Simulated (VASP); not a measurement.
# MoSeS (P-3m1) in VASP: single point with PBEsol

Aim: the single point of MoSeS with PBEsol.

All numbers are computed with VASP 6.6.1; they aren't measurements. Logs are shortened: lines on timing, memory, paths and dates and some standing lists are left out, and cuts for length are marked.

### 1 The cell of the first run

It takes space group P-3m1 (No. 164, trigonal). Conventional cell: a = 3.241 Å, b = 3.241 Å, c = 12.872 Å, α = 90.00°, β = 90.00°, γ = 120.00°. Mo (site symmetry 3m) has 3 S at 2.41 Å and 3 Se at 2.52 Å and 6 Mo at 3.24 Å within 3.3 Å. Within 3.3 Å of Se (site symmetry 3m) lie 3 Mo at 2.52 Å and 1 S at 3.21 Å and 6 Se at 3.24 Å. Within 3.3 Å of S (site symmetry 3m) lie 3 Mo at 2.41 Å and 1 Se at 3.21 Å and 6 S at 3.24 Å.

### 2 Single point, PBEsol

Input file INCAR:

```
PREC = Accurate
ENCUT = 520
EDIFF = 1E-6
ISMEAR = 0
SIGMA = 0.01
LREAL = False
LASPH = True
NELM = 80
ALGO = Normal
ISIF = 2
LWAVE = False
LCHARG = False
GGA = PS
NBANDS = 35
```

Input file KPOINTS:

```
regular mesh
0
Gamma
  6 6 2
```

Input file POSCAR:

```
MoSeS
1.0
    3.2414956821      0.0000000000      0.0000000000
   -1.6207478410      2.8072176070      0.0000000000
    0.0000000000      0.0000000000     12.8718520875
Mo Se S
2 2 2
Direct
    0.0000000000      0.0000000000      0.2625184938
    0.0000000000      0.0000000000      0.7374815062
    0.6666666667      0.3333333333      0.8687443065
    0.3333333333      0.6666666667      0.1312556935
    0.3333333333      0.6666666667      0.3806468592
    0.6666666667      0.3333333333      0.6193531408
```

Potentials or basis: VASP PAW PBE potentials, release 64 (Mo_sv, Se, S).

Launch:

```sh
$ cat potpaw_PBE.64/Mo_sv/POTCAR potpaw_PBE.64/Se/POTCAR potpaw_PBE.64/S/POTCAR > POTCAR
$ mpirun -np 1 vasp_std > vasp.out
```

OUTCAR:

```text
PREC = Accurate
   ENCUT = 520
   EDIFF = 1E-6
   ISMEAR = 0
   LREAL = False
   LASPH = True
   NELM = 80
   ISIF = 2
   GGA = PS

 ion  position               nearest neighbor table
   1  0.000  0.000  0.263-   5 2.41   5 2.41   5 2.41   4 2.52   4 2.52   4 2.52
   2  0.000  0.000  0.737-   6 2.41   6 2.41   6 2.41   3 2.52   3 2.52   3 2.52
   3  0.667  0.333  0.869-   2 2.52   2 2.52   2 2.52
   4  0.333  0.667  0.131-   1 2.52   1 2.52   1 2.52
   5  0.333  0.667  0.381-   1 2.41   1 2.41   1 2.41
   6  0.667  0.333  0.619-   2 2.41   2 2.41   2 2.41

  LATTYP: Found a hexagonal cell.
 ALAT       =     3.2414956821
 C/A-ratio  =     3.9709607385

  Lattice vectors:

 A1 = (   3.2414956821,   0.0000000000,   0.0000000000)
 A2 = (  -1.6207478410,   2.8072176070,   0.0000000000)
 A3 = (   0.0000000000,   0.0000000000,  12.8718520875)

Analysis of symmetry for initial positions (statically):
=====================================================================
 Subroutine PRICEL returns:
 Original cell was already a primitive cell.

 Routine SETGRP: Setting up the symmetry group for a
 hexagonal supercell.

 Subroutine GETGRP returns: Found 12 space group operations
 (whereof 12 operations were pure point group operations)
 out of a pool of 24 trial point group operations.

The static configuration has the point symmetry D_3d.

Analysis of symmetry for dynamics (positions and initial velocities):
=====================================================================
 Subroutine PRICEL returns:
 Original cell was already a primitive cell.

 Routine SETGRP: Setting up the symmetry group for a
 hexagonal supercell.

 Subroutine GETGRP returns: Found 12 space group operations
 (whereof 12 operations were pure point group operations)
 out of a pool of 24 trial point group operations.

The dynamic configuration has the point symmetry D_3d.

 Subroutine INISYM returns: Found 12 space group operations
 (whereof 12 operations are pure point group operations),
 and found     1 'primitive' translations

----------------------------------------------------------------------------------------

                                     Primitive cell

  volume of cell :     117.1285

  direct lattice vectors                    reciprocal lattice vectors
     3.241495682  0.000000000  0.000000000     0.308499563  0.178112305  0.000000000
    -1.620747841  2.807217607  0.000000000     0.000000000  0.356224611  0.000000000
     0.000000000  0.000000000 12.871852088     0.000000000  0.000000000  0.077688898

  length of vectors
     3.241495682  3.241495682 12.871852088     0.356224611  0.356224611  0.077688898

  position of ions in fractional coordinates (direct lattice)
     0.000000000  0.000000000  0.262518494
     0.000000000  0.000000000  0.737481506
     0.666666667  0.333333333  0.868744306
     0.333333333  0.666666667  0.131255694
     0.333333333  0.666666667  0.380646859
     0.666666667  0.333333333  0.619353141

  ion indices of the primitive-cell ions
   primitive index   ion index
                 1           1
                 2           2
                 3           3
                 4           4
                 5           5
                 6           6

----------------------------------------------------------------------------------------

 KPOINTS: regular mesh

Automatic generation of k-mesh.
 Grid dimensions read from file:
 generate k-points for:    6    6    2

 Generating k-lattice:

  Cartesian coordinates                     Fractional coordinates (reciprocal lattice)
     0.051416594  0.029685384  0.000000000     0.166666667  0.000000000  0.000000000
     0.000000000  0.059370768  0.000000000     0.000000000  0.166666667  0.000000000
     0.000000000  0.000000000  0.038844449     0.000000000  0.000000000  0.500000000

  Length of vectors
     0.059370768  0.059370768  0.038844449

  Shift w.r.t. Gamma in fractional coordinates (k-lattice)
     0.000000000  0.000000000  0.000000000

 Subroutine IBZKPT returns following result:
 ===========================================

 Found     14 irreducible k-points:

 Following reciprocal coordinates:
            Coordinates               Weight
  0.000000  0.000000  0.000000      1.000000
  0.166667 -0.000000  0.000000      6.000000
  0.333333  0.000000  0.000000      6.000000
  0.500000  0.000000  0.000000      3.000000
  0.166667  0.166667  0.000000      6.000000
  0.333333  0.166667  0.000000     12.000000
  0.333333  0.333333  0.000000      2.000000
  0.000000  0.000000  0.500000      1.000000
  0.166667 -0.000000  0.500000      6.000000
  0.333333  0.000000  0.500000      6.000000
  0.500000  0.000000  0.500000      3.000000
  0.166667  0.166667  0.500000      6.000000
  0.333333  0.166667  0.500000     12.000000
  0.333333  0.333333  0.500000      2.000000
   k-points           NKPTS =     14   k-points in BZ     NKDIM =     14   number of bands    NBANDS=     35
   number of dos      NEDOS =    301   number of ions     NIONS =      6
   total plane-waves  NPLWV =  55296
   dimension x,y,z NGX =    24 NGY =   24 NGZ =   96
   dimension x,y,z NGXF=    48 NGYF=   48 NGZF=  192
   ions per type =               2   2   2
   NGX,Y,Z   is equivalent  to a cutoff of  12.31, 12.31, 12.40 a.u.
   NGXF,Y,Z  is equivalent  to a cutoff of  24.62, 24.62, 24.80 a.u.
 SYSTEM =  unknown system
   PREC   = accura    normal or accurate (medium, high low for compatibility)
   ISTART =      0    job   : 0-new  1-cont  2-samecut
   ICHARG =      2    charge: 1-file 2-atom 10-const
   ISPIN  =      1    spin polarized calculation?
   LNONCOLLINEAR =      F non collinear calculations
   LSORBIT =      F    spin-orbit coupling
   LASPH  =      T    aspherical Exc in radial PAW
   ENCUT  =  520.0 eV  38.22 Ry    6.18 a.u.   6.03  6.03 23.93*2*pi/ulx,y,z
   NELM   =     80;   NELMIN=  2; NELMDL= -5     # of ELM steps
   EDIFF  = 0.1E-05   stopping-criterion for ELM
   LREAL  =      F    real-space projection
   EDIFFG = 0.1E-04   stopping-criterion for IOM
   NSW    =      0    number of steps for IOM
   IBRION =     -1    ionic relax: 0-MD 1-quasi-New 2-CG
   NFREE  =      0    steps in history (QN), initial steepest desc. (CG)
   ISIF   =      2    stress and relaxation
   ISYM   =      2    0-nonsym 1-usesym 2-fastsym
   POTIM  = 0.5000    time-step for ionic-motion
   TEBEG  =    0.0;   TEEND  =   0.0 temperature during run
   PSTRESS=    0.0 pullay stress
   NELECT =      52.0000    total number of electrons
   NUPDOWN=      -1.0000    fix difference up-down
   EMIN   =  10.00;   EMAX   =-10.00  energy-range for DOS
   EFERMI =   0.00;   METHOD = LEGACY
   ISMEAR =     0;   SIGMA  =   0.01  broadening in eV -4-tet -1-fermi 0-gaus
   EFERMI_NEDOS =   21; number of points for ismear=-14 and -15
   IALGO  =     38    algorithm
   IMIX   =      4    mixing-type and parameters
     AMIX     =   0.40;   BMIX     =  1.00
     AMIX_MAG =   1.60;   BMIX_MAG =  1.00
  volume/ion in A,a.u.               =      19.52       131.74
  Fermi-wavevector in a.u.,A,eV,Ry     =   1.248883  2.360047 21.221126  1.559709
  Thomas-Fermi vector in A             =   2.382949
   LORBIT       =      0    0 simple, 1 ext, 2 COOP (PROOUT), +10 PAW based schemes
   GGA     = PS    functional components
   LHFCALC =     F    Hartree Fock is set to
   AEXX    =    0.0000 exact exchange contribution
   IVDW    =     0    specifies the selected vdW correction
   LEPSILON=     F    determine dielectric tensor
   LRPA    =     F    only Hartree local field effects (RPA)
 non-spin polarized calculation
 Gauss-broadening in eV      SIGMA  =   0.01
  energy-cutoff  :      520.00
  volume of cell :      117.13
 maximum number of plane-waves:      3186
   NGX = 13   NGY = 13   NGZ = 47

 number of electron      51.9999999 magnetization

 Free energy of the ion-electron system (eV)
  ---------------------------------------------------
  ext. energy  EPLUGINS =         0.00000000
  ---------------------------------------------------
  free energy    TOTEN  =       -44.97482488 eV

  energy without entropy =      -44.97482488  energy(sigma->0) =      -44.97482488

 E-fermi :   6.8426     XC(G=0): -10.7338

 val. band max:        6.6860288788   @ k =   0.0000   0.0000   0.0000
 cond. band min:       7.4443434505   @ k =   0.1667   0.1667   0.0000
 fundamental gap:      0.7583145717
 Fermi energy:         6.8425985957

 k-point     1 :       0.0000    0.0000    0.0000
  band No.  band energies     occupation
      1     -54.7200      2.00000
      2     -54.7200      2.00000
      3     -28.9122      2.00000
      4     -28.9121      2.00000
      5     -28.7079      2.00000
      6     -28.7079      2.00000
[... 27 lines left out ...]
     34       9.2292      0.00000
     35      11.7274      0.00000

 k-point     2 :       0.1667   -0.0000    0.0000
  band No.  band energies     occupation
      1     -54.7126      2.00000
      2     -54.7126      2.00000
      3     -28.8961      2.00000
      4     -28.8960      2.00000
      5     -28.7879      2.00000
      6     -28.7879      2.00000
[... 27 lines left out ...]
     34       9.4858      0.00000
     35      13.0974      0.00000

 k-point     3 :       0.3333    0.0000    0.0000
  band No.  band energies     occupation
      1     -54.6976      2.00000
      2     -54.6976      2.00000
      3     -28.9447      2.00000
      4     -28.9447      2.00000
      5     -28.8636      2.00000
      6     -28.8636      2.00000
[... 27 lines left out ...]
     34      10.1974      0.00000
     35      12.8051      0.00000

 k-point     4 :       0.5000    0.0000    0.0000
  band No.  band energies     occupation
      1     -54.6900      2.00000
      2     -54.6900      2.00000
      3     -29.0216      2.00000
      4     -29.0216      2.00000
      5     -28.8473      2.00000
      6     -28.8473      2.00000
[... 27 lines left out ...]
     34      10.4194      0.00000
     35      11.1503      0.00000

 k-point     5 :       0.1667    0.1667    0.0000
  band No.  band energies     occupation
      1     -54.7013      2.00000
      2     -54.7013      2.00000
      3     -28.8912      2.00000
      4     -28.8912      2.00000
      5     -28.8717      2.00000
      6     -28.8717      2.00000
[... 258 lines left out ...]
 k-point    12 :       0.1667    0.1667    0.5000
  band No.  band energies     occupation
      1     -54.7013      2.00000
      2     -54.7013      2.00000
      3     -28.8912      2.00000
      4     -28.8912      2.00000
      5     -28.8717      2.00000
      6     -28.8717      2.00000
[... 27 lines left out ...]
     34      10.1336      0.00000
     35      14.1998      0.00000

 k-point    13 :       0.3333    0.1667    0.5000
  band No.  band energies     occupation
      1     -54.6901      2.00000
      2     -54.6901      2.00000
      3     -28.9825      2.00000
      4     -28.9825      2.00000
      5     -28.8474      2.00000
      6     -28.8474      2.00000
[... 27 lines left out ...]
     34      10.2206      0.00000
     35      12.7901      0.00000

 k-point    14 :       0.3333    0.3333    0.5000
  band No.  band energies     occupation
      1     -54.6863      2.00000
      2     -54.6863      2.00000
      3     -28.9452      2.00000
      4     -28.9452      2.00000
      5     -28.9072      2.00000
      6     -28.9072      2.00000
[... 27 lines left out ...]
     34      10.5811      0.00000
     35      12.5005      0.00000

------------------------ aborting loop because EDIFF is reached ----------------------------------------

  FORCE on cell =-STRESS in cart. coord.  units (eV):
  Direction    XX          YY          ZZ          XY          YZ          ZX
  --------------------------------------------------------------------------------------
  -------------------------------------------------------------------------------------
  Total       -1.9563426     -1.9563426     -0.4618488     -0.0000000      0.0000000     -0.0000000
  in kB      -26.7604207    -26.7604207     -6.3175374     -0.0000000      0.0000000     -0.0000000
  external PRESSURE =     -19.9461262 kB  Pullay stress =       0.0000000 kB

 VOLUME and BASIS-vectors are now :
 -----------------------------------------------------------------------------
  energy-cutoff  :      520.00
  volume of cell :      117.13
      direct lattice vectors                 reciprocal lattice vectors
     3.241495682  0.000000000  0.000000000     0.308499563  0.178112305  0.000000000
    -1.620747841  2.807217607  0.000000000     0.000000000  0.356224611  0.000000000
     0.000000000  0.000000000 12.871852088     0.000000000  0.000000000  0.077688898

 POSITION                                       TOTAL-FORCE (eV/Angst)
 -----------------------------------------------------------------------------------
      0.00000      0.00000      3.37910        -0.000000      0.000000      0.103882
      0.00000      0.00000      9.49275         0.000000     -0.000000     -0.103882
      1.62075      0.93574     11.18235        -0.000000      0.000000     -0.062098
     -0.00000      1.87148      1.68950         0.000000     -0.000000      0.062098
     -0.00000      1.87148      4.89963         0.000000     -0.000000     -0.160822
      1.62075      0.93574      7.97222         0.000000      0.000000      0.160822
 -----------------------------------------------------------------------------------
    total drift:                               -0.000000      0.000000      0.000000

  FREE ENERGIE OF THE ION-ELECTRON SYSTEM (eV)
  ---------------------------------------------------
  free  energy   TOTEN  =       -44.9748248779 eV

  energy  without entropy=      -44.9748248779  energy(sigma->0) =      -44.97482488
```

Wall time 45 s (1 thread of Intel Xeon Platinum 8375C at 2.90GHz (Ice Lake), shared host); peak memory 0.24 GiB.

What came out:

```
Free energy            : -44.9748 eV
Pressure               : -2.0 GPa
Largest force          : 0.161 eV/Å
Band gap on the k mesh : 0.76 eV (least direct gap 1.55 eV)
```

Forces on the atoms (eV/Å):
```
Mo   0.000  0.000  0.104
Mo   0.000  0.000 -0.104
Se   0.000  0.000 -0.062
Se   0.000  0.000  0.062
S    0.000  0.000 -0.161
S    0.000  0.000  0.161
```

Stress tensor (GPa, compression positive):
```
-2.68  0.00  0.00
 0.00 -2.68  0.00
 0.00  0.00 -0.63
```

Caveat: the PAW data sets were made with another functional, which shifts forces and pressure a little; this functional lacks dispersion, which binds the layers, so the pressure and a relaxed spacing across them are unreliable. A k mesh can miss the band edges.
